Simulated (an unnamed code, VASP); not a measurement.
**Cross-check of BP between VASP and the unnamed code**

One calculation is typed for both programs; each brings its own data sets. How far apart do they land? The cell is taken from a series of runs on this material, whose earlier steps may have relaxed, scaled, displaced or heated it; both programs get it as it stands.

Method: plane waves, with VASP 6.6.1 beside it; LDA, in the unnamed code.

## (1) The starting structure

Symmetry: P6_3mc, No. 186, hexagonal system. The conventional cell has a = 3.188 Å, b = 3.188 Å, c = 5.290 Å, α = 90.00°, β = 90.00°, γ = 120.00°. B has 4 P at 1.96 to 1.98 Å nearest. Nearest to P lie 4 B at 1.96 to 1.98 Å. Farther neighbours are not listed.

## (2) the unnamed code: dielectric response, LDA

The unnamed code runs on its default PAW (the set named soft_2) files.

The response to a field tests empty states and converges slowly with the mesh.

Contents of input.yaml:

```yaml
crystal:
  lattice:
    - [3.1883156361, 0.0, 0.0]
    - [-1.5941578181, 2.7611623362, 0.0]
    - [0.0, 0.0, 5.29007353]
  atoms:
    - { symbol: B, position: [0.6666666667, 0.3333333333, 0.50040734] }
    - { symbol: B, position: [0.3333333333, 0.6666666667, 0.00040734] }
    - { symbol: P, position: [0.6666666667, 0.3333333333, 0.87459266] }
    - { symbol: P, position: [0.3333333333, 0.6666666667, 0.37459266] }
kpoints:
  mp_grid: { grid: [6, 6, 4] }
hamiltonian:
  xc: lda
scf:
  occupations: { method: fixed }
dielectric: {}
```

Run with:

```
> dft run input.yaml --threads 1 --pin off --max-ram 1382MiB --backend cpu --events-out ev --progress --plain --runs-dir out
```

Numbers of over 12 decimals in the logs are rounded to 6 here.

Log:

```text
Engine: dft, aarch64-unknown-linux-gnu
Pseudopotentials: kind: paw
Pseudopotential: B, paw, valence charge 3, recommended cutoff 420 eV (normal), B.paw
Pseudopotential: P, paw, valence charge 5, recommended cutoff 420 eV (normal), P.paw
Functional definition: SPW92
  exchange = slater_x
  correlation = pw_c
Crystal: 4 atoms, lattice volume = 46.571 Å³
Basis set: ecut = 420 eV, 917 PW (Γ), exchange–correlation on 48×48×72 points (8 copies of the dense FFT grid, shifted against one another)
Bands: 12, of which v1, the nominal top of the filled ones, is band 8 counted from 1 (7 counted from 0)
Symmetry: 12 space group operations
k-points: 47 of 144 (irreducible under 2 space group operations, time reversal used)
Non-local potential: B, projectors of the file, l = 0: 2, l = 1: 2, l = 2: 1
Non-local potential: P, projectors of the file, l = 0: 2, l = 1: 2, l = 2: 2
PAW form: soft (Blöchl's): semilocal exchange-correlation on the pseudo side does not see the compensation charge
PAW frozen core: B, regenerated for the run's functional, and the local potential with it (the file was generated under x = pbe(κ = 0.804, μ = 0.219515), c = pbe(β = 0.066725))
PAW frozen core: P, regenerated for the run's functional, and the local potential with it (the file was generated under x = pbe(κ = 0.804, μ = 0.219515), c = pbe(β = 0.066725))
PAW one-centre angular grid: B, 110 points (default); XC on 64 Gauss nodes
PAW one-centre angular grid: P, 110 points (default); XC on 64 Gauss nodes
Initial density: superposition of atomic densities (neutral atoms: chi_scale 0, normalization atom), corrected by the library's trained network
Initial wavefunctions: pseudopotential atomic-orbital guess
Functional: x = slater, c = lda
SCF iter   1: F=—  HF=-1753.198415 eV  |F-HF|=—  |Δ(HF+E_count)|=         —  Δρ=4.90e-3  dr2=7.88e-3  ethr=1.77e-3  ⟨swp⟩=4.7  Hψ=3285  notcnv=0  defer=88
preconditioner: auto → none  [insulator: Δε(μ)=0.905 eV  Ē_g=10.668 eV  n_scr=8 (ndim 8)  ℏωp=21.8 eV  f_vac=0.000  ε∞_Penn≈5.2]
SCF iter   2: F=—  HF=-1753.196955 eV  |F-HF|=—  |Δ(HF+E_count)|=   1.46e-3  Δρ=2.16e-3  dr2=1.14e-3  ethr=4.93e-5  ⟨swp⟩=3.0  Hψ=1398  notcnv=0  defer=92
SCF iter   3: F=—  HF=-1753.196709 eV  |F-HF|=—  |Δ(HF+E_count)|=   2.46e-4  Δρ=8.96e-4  dr2=1.85e-4  ethr=7.14e-6  ⟨swp⟩=2.8  Hψ=992  notcnv=0  defer=92
SCF iter   4: F=—  HF=-1753.196678 eV  |F-HF|=—  |Δ(HF+E_count)|=   3.13e-5  Δρ=6.24e-5  dr2=1.82e-6  ethr=1.15e-6  ⟨swp⟩=1.1  Hψ=574  notcnv=0  defer=86
SCF iter   5: F=—  HF=-1753.196676 eV  |F-HF|=—  |Δ(HF+E_count)|=   1.37e-6  Δρ=1.45e-5  dr2=4.55e-8  ethr=1.14e-8  ⟨swp⟩=2.0  Hψ=939  notcnv=0  defer=78
SCF iter   6: F=—  HF=-1753.196676 eV  |F-HF|=—  |Δ(HF+E_count)|=   9.24e-9  Δρ=2.19e-6  dr2=1.85e-9  ethr=2.84e-10  ⟨swp⟩=2.0  Hψ=937  notcnv=0  defer=78
SCF iter   7: F=-1753.196676 eV  HF=-1753.196676 eV  |F-HF|=5.46e-12  |Δ(HF+E_count)|=  3.67e-10  Δρ=1.56e-7  dr2=9.68e-12  ethr=1.00e-12  ⟨swp⟩=7.1  Hψ=2898  notcnv=0
SCF 1 converged in 7 iterations: F = -1753.196676 eV  dr2 = 9.68e-12
  greatest PAW one-centre occupation: 0.770 electrons in one spin orbital (limit 2), on the P atom at site 3 (counted from 0), in its partial waves of l = 0
NSCF: frozen V_eff on 8 k-points
DFPT response loops at Γ: preconditioner auto → Resta (q_TF=auto, 2.283 Å⁻¹)  ε∞=8.1 (no band partly filled); β = 1.00, the filter's whole step (`scf.mixing.beta` (0.50) is not read by the response loops at its default; to damp them type it under 1.00, their step now; it binds the ground state too); Broyden in place of MSR1
── the response to a field inside a basis, on 10×10×6 k-points: an SCF that follows is theirs, and a resumed run solves both again ──
Bands: 9, of which v1, the nominal top of the filled ones, is band 8 counted from 1 (7 counted from 0)
k-points: 90 of 600 (irreducible under 4 space group operations, time reversal used)
Initial density: handed on by an earlier stage of this run
Initial wavefunctions: pseudopotential atomic-orbital guess (no wavefunctions were taken with the density)
Eigensolver: Dense (90 Hₖ)
SCF iter   1: F=—  HF=-1753.217920 eV  |F-HF|=—  |Δ(HF+E_count)|=         —  Δρ=4.45e-4  dr2=6.27e-5  ethr=1.00e-1
preconditioner: auto → none  [insulator: Δε(μ)=1.239 eV  Ē_g=9.171 eV  n_scr=8 (ndim 8)  ℏωp=21.8 eV  f_vac=0.000  ε∞_Penn≈6.6]
SCF iter   2: F=—  HF=-1753.217903 eV  |F-HF|=—  |Δ(HF+E_count)|=   1.63e-5  Δρ=1.93e-4  dr2=9.22e-6  ethr=3.92e-7
SCF iter   3: F=—  HF=-1753.217902 eV  |F-HF|=—  |Δ(HF+E_count)|=   1.76e-6  Δρ=4.12e-5  dr2=6.35e-7  ethr=5.76e-8
SCF iter   4: F=-1753.217901 eV  HF=-1753.217901 eV  |F-HF|=5.41e-9  |Δ(HF+E_count)|=   1.75e-7  Δρ=9.81e-6  dr2=2.08e-8  ethr=3.97e-9
SCF 1 converged in 4 iterations: F = -1753.217901 eV  dr2 = 2.08e-8
  greatest PAW one-centre occupation: 0.771 electrons in one spin orbital (limit 2), on the P atom at site 3 (counted from 0), in its partial waves of l = 0
DFPT response loops at Γ: preconditioner auto → Resta (q_TF=auto, 2.283 Å⁻¹)  ε∞=7.0 (no band partly filled); β = 1.00, the filter's whole step (`scf.mixing.beta` (0.50) is not read by the response loops at its default; to damp them type it under 1.00, their step now; it binds the ground state too); Broyden in place of MSR1
SCF converged after 7 iterations
Free energy (F): -1753.196676 eV
Harris-Foulkes:  -1753.196676 eV  (|F-HF|=5.46e-12)
Internal energy: -1753.196676 eV  (E = F + TS)
E sigma→0 (E₀):  -1753.196676 eV
Fermi energy:    9.407097 eV
--- Per-component energies (eV) ---
  E_band       = 42.071234
  E_kinetic    = 244.529429
  E_local      = -141.128311  (includes V_loc(G=0)·N_el)
  E_nonlocal   = 93.768947
  E_hartree    = 34.548927
  E_xc         = -188.955879
  E_vxc        = -201.292805  (∫ρ·V_xc dr)
  E_paw        = -1225.353859  (= ΣΔE_a)
  E_vpaw       = -22.903882  (= ΣTr[D̂ρ^β])
  E_aug_tail   = -0.000000  (compensation charges beyond the density's cutoff)
  E_ewald      = -570.932300
  E_core_change = 0.326372  (= ΣΔE_core)
  E_smearing   = -0.000000  (= −TS)
  E_closure    = 0.000000  (closes the sum)
  Σ components = -1753.196676   (vs F -1753.196676, Δ=0.00e0)
--- Band table (eV; the first three rows and the last of 47) ---
  k-point 0: bands = [... 4 lower, 7.2989, 8.9697, 9.4071, 9.4071, 12.1249, 12.1249, 12.5704, 12.6095]
  k-point 1: bands = [... 4 lower, 7.5165, 7.5165, 8.9372, 8.9372, 12.5780, 12.5780, 12.7450, 13.1272]
  k-point 2: bands = [... 4 lower, 8.1242, 8.1242, 8.1242, 8.1242, 13.0658, 13.0658, 13.5260, 13.5260]
  k-point 46: bands = [... 4 lower, 3.5830, 4.4090, 5.4040, 6.4445, 12.1027, 13.2758, 13.3952, 15.0113]
--- Dielectric response (ions clamped): 3 representative field directions + reference, inside a basis on a mesh of 600 k-points (Σ response iterations 9) ---
  ε∞ (high-frequency dielectric tensor):
        8.972803     0.000000    -0.000000
        0.000000     8.972803     0.000000
       -0.000000     0.000000     9.482904
  Born effective charges Z* (e; rows j = field, columns β = displacement):
    site 0:
        -0.57523   -0.00000   -0.00000
        -0.00000   -0.57523   -0.00000
         0.00000   -0.00000   -0.57417
    site 1:
        -0.57523   -0.00000    0.00000
         0.00000   -0.57523   -0.00000
         0.00000    0.00000   -0.57417
    site 2:
         0.57523    0.00000    0.00000
         0.00000    0.57523    0.00000
         0.00000    0.00000    0.57417
    site 3:
         0.57523    0.00000   -0.00000
        -0.00000    0.57523    0.00000
        -0.00000   -0.00000    0.57417
  Z* charge neutrality: 1.069e-2 e pre-enforcement
  solved inside a basis spanned on kpoints, on 10×10×6 k-points, its susceptibility summed on 14×14×8: ε∞ is read to err by 4.8e-2, Z* by 9.4e-3 e (field_mesh: kpoints solves on kpoints); Z* is corrected for what the basis lacks
```

Elapsed: 67 s, on 1 thread of Arm Neoverse N1, shared host; peak memory 0.48 GiB.

[end of part 1 of 2]

[Lines on the potential files, build, host, timing and source positions are cut from VASP's logs without a mark.]

[Logs are printed without paths, hosts, clocks, repeated set-up lines and the standing remarks that a program may print on its own settings, such as how far it seeks lower states.]

[Hosts, paths, dates, database ids (printed as entryN), source tags and the programs' standing remarks are cut or masked in the printed files.]

[VASP runs that did not converge can be left out without a line of their own.]
